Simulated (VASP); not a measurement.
# CaSe: convergence, equation of state

CaSe, Fm-3m (no. 225), 2 atoms in the cell. PBE; PAW potentials Se, Ca_sv (PBE set). VASP 6.6.1.

Wanted: equilibrium volume within 1 %; bulk modulus within 5 %.

What the run is for: equation of state; Accuracy asked: screening.

The series start from Plane-wave cutoff (eV): 340; k-point mesh: 7 × 7 × 7; Volumes: 5 from 0.92 to 1.08; Electronic threshold (eV): 1e-6; Aspherical gradient terms in the spheres (LASPH): yes; Start of each volume: each volume from scratch. Each series keeps the choices made before it, and each single choice may use up half of a tolerance. Times cover all steps of a run.

## Plane-wave cutoff (eV)

| Plane-wave cutoff (eV) | Equilibrium volume (Å³/atom) | Bulk modulus (GPa) | Time (s) |
|---|---|---|---|
| 210 | 26.55 | 47.58 | 26 |
| 260 | 26.57 | 47.56 | 28 |
| 300 | 26.55 | 47.71 | 29 |
| 340 | 26.55 | 47.77 | 44 |
| 400 | 26.55 | 47.69 | 47 |
| 460 | 26.54 | 47.75 | 58 |
| 560 | 26.54 | 47.76 | 62 |
| 700 (reference) | 26.54 | 47.77 | 92 |

Chosen: 210, the loosest value from which every tighter one stays within half of the tolerance.

## k-point mesh

| k-point mesh | Equilibrium volume (Å³/atom) | Bulk modulus (GPa) | Time (s) |
|---|---|---|---|
| 2 × 2 × 2 | 29.31 | 21.67 | 17 |
| 3 × 3 × 3 | 26.62 | 19.74 | 18 |
| 4 × 4 × 4 | 26.36 | 41.34 | 19 |
| 5 × 5 × 5 | 26.52 | 41.88 | 20 |
| 7 × 7 × 7 | 26.55 | 47.58 | 26 |
| 8 × 8 × 8 | 26.53 | 48.45 | 31 |
| 10 × 10 × 10 (reference) | 26.5 | 47.38 | 40 |

Chosen: 7 × 7 × 7.

## Volumes

| Volumes | Equilibrium volume (Å³/atom) | Bulk modulus (GPa) | Time (s) |
|---|---|---|---|
| 5 from 0.88 to 1.12 | 26.52 | 49.38 | 26 |
| 5 from 0.92 to 1.08 | 26.55 | 47.58 | 26 |
| 7 from 0.91 to 1.09 (reference) | 26.53 | 46.95 | 36 |

Chosen: 5 from 0.92 to 1.08.

## Electronic threshold (eV)

| Electronic threshold (eV) | Equilibrium volume (Å³/atom) | Bulk modulus (GPa) | Time (s) |
|---|---|---|---|
| 0.001 | 26.55 | 47.59 | 18 |
| 0.0001 | 26.55 | 47.63 | 20 |
| 1e-5 | 26.55 | 47.58 | 24 |
| 1e-6 | 26.55 | 47.58 | 26 |
| 1e-7 (reference) | 26.55 | 47.58 | 28 |

Chosen: 0.001.

## Aspherical gradient terms in the spheres (LASPH)

| Aspherical gradient terms in the spheres (LASPH) | Equilibrium volume (Å³/atom) | Bulk modulus (GPa) | Time (s) |
|---|---|---|---|
| yes | 26.55 | 47.59 | 18 |
| no | 26.55 | 47.59 | 12 |

Chosen: no, the fastest of those that stay within half of the tolerance.

## Start of each volume

| Start of each volume | Equilibrium volume (Å³/atom) | Bulk modulus (GPa) | Time (s) |
|---|---|---|---|
| each volume from scratch | 26.55 | 47.59 | 12 |
| orbitals of the volume before (WAVECAR) | 26.55 | 47.56 | 8.8 |

Chosen: each volume from scratch; no other choice that stays within half of the tolerance saves 30 % of the time.

## All choices together

| Input | Equilibrium volume (Å³/atom) | Bulk modulus (GPa) | Time (s) |
|---|---|---|---|
| the program's defaults (naive) | 26.62 | 47.75 | 6.7 |
| chosen settings | 26.55 | 47.59 | 12 |
| reference settings throughout | 26.54 | 47.77 | 233 |

The tolerance is met.

## The input

INCAR:
```
GGA      = PE             # functional
ISMEAR   = 0              # smearing method
SIGMA    = 0.03           # smearing width, eV
LWAVE    = F              # write WAVECAR
LCHARG   = F              # write CHGCAR
ISIF     = 2              # what is computed and relaxed
NSW      = 0              # ionic steps
PREC     = Accurate       # precision mode
LASPH    = F              # aspherical terms in the spheres
LREAL    = F              # projectors in reciprocal space
ALGO     = Normal         # electronic algorithm
EDIFF    = 0.001          # SCF threshold, eV
NELM     = 120            # most SCF steps
GGA_COMPAT= F            
ENCUT    = 210            # plane-wave cutoff, eV
EFERMI   = MIDGAP        
```

KPOINTS:
```
Automatic mesh
0
Gamma
  7 7 7
  0 0 0
```

POSCAR.step1:
```
CaSe
1.0
    0.0000000000      2.8749725703      2.8749725703
    2.8749725703      0.0000000000      2.8749725703
    2.8749725703      2.8749725703      0.0000000000
Se Ca
1 1
Direct
    0.5000000000      0.5000000000      0.5000000000
    0.0000000000      0.0000000000      0.0000000000
```

POSCAR.step2:
```
CaSe
1.0
    0.0000000000      2.9160491567      2.9160491567
    2.9160491567      0.0000000000      2.9160491567
    2.9160491567      2.9160491567      0.0000000000
Se Ca
1 1
Direct
    0.5000000000      0.5000000000      0.5000000000
    0.0000000000      0.0000000000      0.0000000000
```

POSCAR.step3:
```
CaSe
1.0
    0.0000000000      2.9560000000      2.9560000000
    2.9560000000      0.0000000000      2.9560000000
    2.9560000000      2.9560000000      0.0000000000
Se Ca
1 1
Direct
    0.5000000000      0.5000000000      0.5000000000
    0.0000000000      0.0000000000      0.0000000000
```

POSCAR.step4:
```
CaSe
1.0
    0.0000000000      2.9948991977      2.9948991977
    2.9948991977      0.0000000000      2.9948991977
    2.9948991977      2.9948991977      0.0000000000
Se Ca
1 1
Direct
    0.5000000000      0.5000000000      0.5000000000
    0.0000000000      0.0000000000      0.0000000000
```

POSCAR.step5:
```
CaSe
1.0
    0.0000000000      3.0328133390      3.0328133390
    3.0328133390      0.0000000000      3.0328133390
    3.0328133390      3.0328133390      0.0000000000
Se Ca
1 1
Direct
    0.5000000000      0.5000000000      0.5000000000
    0.0000000000      0.0000000000      0.0000000000
```

Commands (each step's output is kept before the next begins):
```
cat potpaw_PBE.64/Se/POTCAR potpaw_PBE.64/Ca_sv/POTCAR > POTCAR
cp POSCAR.step1 POSCAR
mpirun -np 1 vasp_std > vasp.out
cp POSCAR.step2 POSCAR
mpirun -np 1 vasp_std > vasp.out
cp POSCAR.step3 POSCAR
mpirun -np 1 vasp_std > vasp.out
cp POSCAR.step4 POSCAR
mpirun -np 1 vasp_std > vasp.out
cp POSCAR.step5 POSCAR
mpirun -np 1 vasp_std > vasp.out
```

The naive input happens to agree within the tolerance here, in 6.7 s.

The chosen input took VASP 6.6.1 12 s on 1 core (Intel Xeon Platinum 8259CL @ 2.50GHz (Skylake/Cascade Lake)), a shared host.

## An input that fails: cutoff far too low

It runs to its end, but against the unchanged starting input it is off by 3.6 % in the equilibrium volume, 30 % in the bulk modulus.

Changes against the starting input:
```
(all steps)
- PREC = Accurate
- NELM = 120
- ENCUT = 340
+ PREC = Low
+ NELM = 62
+ ENCUT = 160
```
